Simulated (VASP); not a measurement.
# Ga2GeTe2 in VASP: reference runs

Reference runs on Ga2GeTe2: the cell as given.

Program: VASP 6.6.1. These are calculated values, not measurements. Logs are shortened: lines on timing, memory, paths and dates and some standing lists are left out, and cuts for length are marked.

## (1) The cell of the first run

The cell holds a slab with vacuum, 10 atoms: a = 4.072 Å, b = 4.072 Å, c = 33.338 Å, α = 90.00°, β = 90.00°, γ = 120.00°.

## (2) Single point, PBE (the (0 0 1) slab of GaGeTe, cut from the database cell, not relaxed)

The input, INCAR:

```
ALGO = Normal
DIPOL = 0.5 0.5 0.500
EDIFF = 1E-7
ENCUT = 520
GGA = PE
IDIPOL = 3
ISIF = 2
ISMEAR = -1
LASPH = T
LCHARG = T
LDIPOL = T
LELF = T
LREAL = F
LVACPOTAV = T
LVHAR = T
LWAVE = F
NBANDS = 63
NELM = 100
PREC = Accurate
SIGMA = 0.05
```

The input, KPOINTS:

```
k-points
0
Gamma
  8 8 1
```

The input, POSCAR:

```
Ga2GeTe2
1.0
    4.0721650926      0.0000000000      0.0000000000
   -2.0360825463      3.5265984186      0.0000000000
    0.0000000000      0.0000000000     33.3381914790
Ga Te Ge
4 4 2
Direct
    0.6666666667      0.3333333333      0.2249672123
    0.0000000000      0.0000000000      0.4149380219
    0.3333333333      0.6666666667      0.5850619781
    0.6666666667      0.3333333333      0.7750327877
    0.0000000000      0.0000000000      0.2626630703
    0.6666666667      0.3333333333      0.3772421639
    0.6666666667      0.3333333333      0.6227578361
    0.3333333333      0.6666666667      0.7373369297
    0.0000000000      0.0000000000      0.4880126649
    0.3333333333      0.6666666667      0.5119873351
```

Potentials or basis: VASP PAW PBE potentials, release 64 (Ga_d, Te, Ge_d).

Run with:

```
> cat potpaw_PBE.64/Ga_d/POTCAR potpaw_PBE.64/Te/POTCAR potpaw_PBE.64/Ge_d/POTCAR > POTCAR
> mpirun -np 1 vasp_std > vasp.out
```

OUTCAR:

```text
EDIFF = 1E-7
   ENCUT = 520
   GGA = PE
   ISIF = 2
   ISMEAR = -1
   LASPH = T
   LREAL = F
   NELM = 100
   PREC = Accurate

 ion  position               nearest neighbor table
   1  0.667  0.333  0.225-   5 2.67   5 2.67   5 2.67
   2  0.000  0.000  0.415-   9 2.44   6 2.67   6 2.67   6 2.67
   3  0.333  0.667  0.585-  10 2.44   7 2.67   7 2.67   7 2.67
   4  0.667  0.333  0.775-   8 2.67   8 2.67   8 2.67
   5  0.000  0.000  0.263-   1 2.67   1 2.67   1 2.67
   6  0.667  0.333  0.377-   2 2.67   2 2.67   2 2.67
   7  0.667  0.333  0.623-   3 2.67   3 2.67   3 2.67
   8  0.333  0.667  0.737-   4 2.67   4 2.67   4 2.67
   9  0.000  0.000  0.488-   2 2.44  10 2.48  10 2.48  10 2.48
  10  0.333  0.667  0.512-   3 2.44   9 2.48   9 2.48   9 2.48

  LATTYP: Found a hexagonal cell.
 ALAT       =     4.0721650926
 C/A-ratio  =     8.1868467316

  Lattice vectors:

 A1 = (   4.0721650926,   0.0000000000,   0.0000000000)
 A2 = (  -2.0360825463,   3.5265984186,   0.0000000000)
 A3 = (   0.0000000000,   0.0000000000,  33.3381914790)

Analysis of symmetry for initial positions (statically):
=====================================================================
 Subroutine PRICEL returns:
 Original cell was already a primitive cell.

 Routine SETGRP: Setting up the symmetry group for a
 hexagonal supercell.

 Subroutine GETGRP returns: Found 12 space group operations
 (whereof  6 operations were pure point group operations)
 out of a pool of 24 trial point group operations.

The static configuration has the point symmetry C_3v.
 The point group associated with its full space group is D_3d.

Analysis of symmetry for dynamics (positions and initial velocities):
=====================================================================
 Subroutine PRICEL returns:
 Original cell was already a primitive cell.

 Routine SETGRP: Setting up the symmetry group for a
 hexagonal supercell.

 Subroutine GETGRP returns: Found 12 space group operations
 (whereof  6 operations were pure point group operations)
 out of a pool of 24 trial point group operations.

The dynamic configuration has the point symmetry C_3v.
 The point group associated with its full space group is D_3d.

 Subroutine INISYM returns: Found 12 space group operations
 (whereof  6 operations are pure point group operations),
 and found     1 'primitive' translations

----------------------------------------------------------------------------------------

                                     Primitive cell

  volume of cell :     478.7661

  direct lattice vectors                    reciprocal lattice vectors
     4.072165093  0.000000000  0.000000000     0.245569612  0.141779681  0.000000000
    -2.036082546  3.526598419  0.000000000     0.000000000  0.283559363  0.000000000
     0.000000000  0.000000000 33.338191479     0.000000000  0.000000000  0.029995628

  length of vectors
     4.072165093  4.072165093 33.338191479     0.283559363  0.283559363  0.029995628

  position of ions in fractional coordinates (direct lattice)
     0.666666667  0.333333333  0.224967212
     0.000000000  0.000000000  0.414938022
     0.333333333  0.666666667  0.585061978
     0.666666667  0.333333333  0.775032788
     0.000000000  0.000000000  0.262663070
     0.666666667  0.333333333  0.377242164
     0.666666667  0.333333333  0.622757836
     0.333333333  0.666666667  0.737336930
     0.000000000  0.000000000  0.488012665
     0.333333333  0.666666667  0.511987335

  ion indices of the primitive-cell ions
   primitive index   ion index
                 1           1
                 2           2
                 3           3
                 4           4
                 5           5
                 6           6
                 7           7
                 8           8
                 9           9
                10          10

----------------------------------------------------------------------------------------

 KPOINTS: k-points

Automatic generation of k-mesh.
 Grid dimensions read from file:
 generate k-points for:    8    8    1

 Generating k-lattice:

  Cartesian coordinates                     Fractional coordinates (reciprocal lattice)
     0.030696201  0.017722460  0.000000000     0.125000000  0.000000000  0.000000000
     0.000000000  0.035444920  0.000000000     0.000000000  0.125000000  0.000000000
     0.000000000  0.000000000  0.029995628     0.000000000  0.000000000  1.000000000

  Length of vectors
     0.035444920  0.035444920  0.029995628

  Shift w.r.t. Gamma in fractional coordinates (k-lattice)
     0.000000000  0.000000000  0.000000000

 Subroutine IBZKPT returns following result:
 ===========================================

 Found     10 irreducible k-points:

 Following reciprocal coordinates:
            Coordinates               Weight
  0.000000  0.000000  0.000000      1.000000
  0.125000 -0.000000  0.000000      6.000000
  0.250000 -0.000000  0.000000      6.000000
  0.375000 -0.000000  0.000000      6.000000
  0.500000 -0.000000  0.000000      3.000000
  0.125000  0.125000  0.000000      6.000000
  0.250000  0.125000  0.000000     12.000000
  0.375000  0.125000  0.000000     12.000000
  0.250000  0.250000  0.000000      6.000000
  0.375000  0.250000  0.000000      6.000000
   k-points           NKPTS =     10   k-points in BZ     NKDIM =     10   number of bands    NBANDS=     63
   number of dos      NEDOS =    301   number of ions     NIONS =     10
   total plane-waves  NPLWV = 225000
   dimension x,y,z NGX =    30 NGY =   30 NGZ =  250
   dimension x,y,z NGXF=    60 NGYF=   60 NGZF=  500
   ions per type =               4   4   2
   NGX,Y,Z   is equivalent  to a cutoff of  12.25, 12.25, 12.47 a.u.
   NGXF,Y,Z  is equivalent  to a cutoff of  24.49, 24.49, 24.93 a.u.
 SYSTEM =  unknown system
   PREC   = accura    normal or accurate (medium, high low for compatibility)
   ISTART =      0    job   : 0-new  1-cont  2-samecut
   ICHARG =      2    charge: 1-file 2-atom 10-const
   ISPIN  =      1    spin polarized calculation?
   LNONCOLLINEAR =      F non collinear calculations
   LSORBIT =      F    spin-orbit coupling
   LASPH  =      T    aspherical Exc in radial PAW
   ENCUT  =  520.0 eV  38.22 Ry    6.18 a.u.   7.57  7.57 61.99*2*pi/ulx,y,z
   NELM   =    100;   NELMIN=  2; NELMDL= -5     # of ELM steps
   EDIFF  = 0.1E-06   stopping-criterion for ELM
   LREAL  =      F    real-space projection
   EDIFFG = 0.1E-05   stopping-criterion for IOM
   NSW    =      0    number of steps for IOM
   IBRION =     -1    ionic relax: 0-MD 1-quasi-New 2-CG
   NFREE  =      0    steps in history (QN), initial steepest desc. (CG)
   ISIF   =      2    stress and relaxation
   ISYM   =      2    0-nonsym 1-usesym 2-fastsym
   POTIM  = 0.5000    time-step for ionic-motion
   TEBEG  =    0.0;   TEEND  =   0.0 temperature during run
   PSTRESS=    0.0 pullay stress
   NELECT =     104.0000    total number of electrons
   NUPDOWN=      -1.0000    fix difference up-down
   EMIN   =  10.00;   EMAX   =-10.00  energy-range for DOS
   EFERMI =   0.00;   METHOD = LEGACY
   ISMEAR =    -1;   SIGMA  =   0.05  broadening in eV -4-tet -1-fermi 0-gaus
   EFERMI_NEDOS =   21; number of points for ismear=-14 and -15
   IALGO  =     38    algorithm
   IMIX   =      4    mixing-type and parameters
     AMIX     =   0.40;   BMIX     =  1.00
     AMIX_MAG =   1.60;   BMIX_MAG =  1.00
  volume/ion in A,a.u.               =      47.88       323.09
  Fermi-wavevector in a.u.,A,eV,Ry     =   0.984113  1.859703 13.176939  0.968478
  Thomas-Fermi vector in A             =   2.115321
   LORBIT       =      0    0 simple, 1 ext, 2 COOP (PROOUT), +10 PAW based schemes
   GGA     = PE    functional components
   LHFCALC =     F    Hartree Fock is set to
   AEXX    =    0.0000 exact exchange contribution
   IVDW    =     0    specifies the selected vdW correction
   LEPSILON=     F    determine dielectric tensor
   LRPA    =     F    only Hartree local field effects (RPA)
 non-spin polarized calculation
  energy-cutoff  :      520.00
  volume of cell :      478.77
 maximum number of plane-waves:     12963
   NGX = 15   NGY = 15   NGZ =123

 dipolmoment           0.000000      0.000000      0.000000 electrons x Angstroem

 number of electron     103.9999925 magnetization

 dipolmoment           0.000000      0.000000     -0.000000 electrons x Angstroem

 Free energy of the ion-electron system (eV)
  ---------------------------------------------------
  ext. energy  EPLUGINS =         0.00000000
  ---------------------------------------------------
  free energy    TOTEN  =       -34.21772803 eV

  energy without entropy =      -34.20078902  energy(sigma->0) =      -34.20925852

 E-fermi :   1.0570     XC(G=0):  -5.9185

 val. band max:        0.9874349863   @ k =   0.2500   0.2500   0.0000
 cond. band min:       1.0814706889   @ k =   0.0000   0.0000   0.0000
 fundamental gap:      0.0940357026
 Fermi energy:         1.0569919771

 k-point     1 :       0.0000    0.0000    0.0000
  band No.  band energies     occupation
      1     -23.5745      2.00000
      2     -23.5745      2.00000
      3     -23.5115      2.00000
      4     -23.5115      2.00000
      5     -23.4664      2.00000
      6     -23.4399      2.00000
[... 55 lines left out ...]
     62       4.6544      0.00000
     63       4.9418      0.00000

 k-point     2 :       0.1250   -0.0000    0.0000
  band No.  band energies     occupation
      1     -23.5794      2.00000
      2     -23.5767      2.00000
      3     -23.5069      2.00000
      4     -23.5026      2.00000
      5     -23.4695      2.00000
      6     -23.4362      2.00000
[... 517 lines left out ...]
     62       5.2251      0.00000
     63       5.3961      0.00000

 k-point    10 :       0.3750    0.2500    0.0000
  band No.  band energies     occupation
      1     -23.6121      2.00000
      2     -23.5432      2.00000
      3     -23.5318      2.00000
      4     -23.4571      2.00000
      5     -23.4529      2.00000
      6     -23.4251      2.00000
[... 55 lines left out ...]
     62       5.5551      0.00000
     63       5.7097      0.00000

------------------------ aborting loop because EDIFF is reached ----------------------------------------

  FORCE on cell =-STRESS in cart. coord.  units (eV):
  Direction    XX          YY          ZZ          XY          YZ          ZX
  --------------------------------------------------------------------------------------
  -------------------------------------------------------------------------------------
  Total        5.0017544      5.0017544      2.6383834      0.0000000     -0.0000000     -0.0000000
  in kB       16.7382299     16.7382299      8.8292753      0.0000000     -0.0000000     -0.0000000
  external PRESSURE =      14.1019117 kB  Pullay stress =       0.0000000 kB

 VOLUME and BASIS-vectors are now :
 -----------------------------------------------------------------------------
  energy-cutoff  :      520.00
  volume of cell :      478.77
      direct lattice vectors                 reciprocal lattice vectors
     4.072165093  0.000000000  0.000000000     0.245569612  0.141779681  0.000000000
    -2.036082546  3.526598419  0.000000000     0.000000000  0.283559363  0.000000000
     0.000000000  0.000000000 33.338191479     0.000000000  0.000000000  0.029995628

 POSITION                                       TOTAL-FORCE (eV/Angst)
 -----------------------------------------------------------------------------------
      2.03608      1.17553      7.50000        -0.000000     -0.000000     -0.304582
      0.00000      0.00000     13.83328         0.000000     -0.000000      0.021260
     -0.00000      2.35107     19.50491         0.000000     -0.000000     -0.021260
      2.03608      1.17553     25.83819         0.000000      0.000000      0.304582
      0.00000      0.00000      8.75671        -0.000000     -0.000000      0.324493
      2.03608      1.17553     12.57657        -0.000000     -0.000000     -0.292371
      2.03608      1.17553     20.76162         0.000000     -0.000000      0.292371
     -0.00000      2.35107     24.58148        -0.000000     -0.000000     -0.324493
      0.00000      0.00000     16.26946        -0.000000      0.000000      0.068175
     -0.00000      2.35107     17.06873        -0.000000     -0.000000     -0.068175
 -----------------------------------------------------------------------------------
    total drift:                               -0.000000      0.000000      0.000000

  FREE ENERGIE OF THE ION-ELECTRON SYSTEM (eV)
  ---------------------------------------------------
  free  energy   TOTEN  =       -34.2177280263 eV

  energy  without entropy=      -34.2007890225  energy(sigma->0) =      -34.20925852

 vacuum level on the upper side and lower side of the slab         5.222         5.222
```

Run time: 8.4 min. Hardware: 1 thread of Intel Xeon Platinum 8488C (Sapphire Rapids), shared host; peak memory 0.66 GiB.

What came out:

```
Free energy                     : -34.2177 eV
Largest force                   : 0.324 eV/Å
Band gap on the k mesh          : none (metal or under the smearing width)
Work function of the upper face : 4.17 eV
Work function of the lower face : 4.17 eV
```

Forces in eV/Å, atoms in the order of the input:
```
Ga   0.000  0.000 -0.305
Ga   0.000  0.000  0.021
Ga   0.000  0.000 -0.021
Ga   0.000  0.000  0.305
Te   0.000  0.000  0.324
Te   0.000  0.000 -0.292
Te   0.000  0.000  0.292
Te   0.000  0.000 -0.324
Ge   0.000  0.000  0.068
Ge   0.000  0.000 -0.068
```

Levels at points of the mesh, in eV from the Fermi level:
```tsv
k point	band 49	band 50	band 51	band 52	band 53	band 54	band 55	band 56
(0.00, 0.00, 0.00)	-0.76	-0.62	-0.62	0.02	0.51	0.52	1.16	1.58
(0.50, 0.00, 0.00)	-2.13	-1.89	-1.64	-0.57	-0.51	0.81	1.22	1.30
```
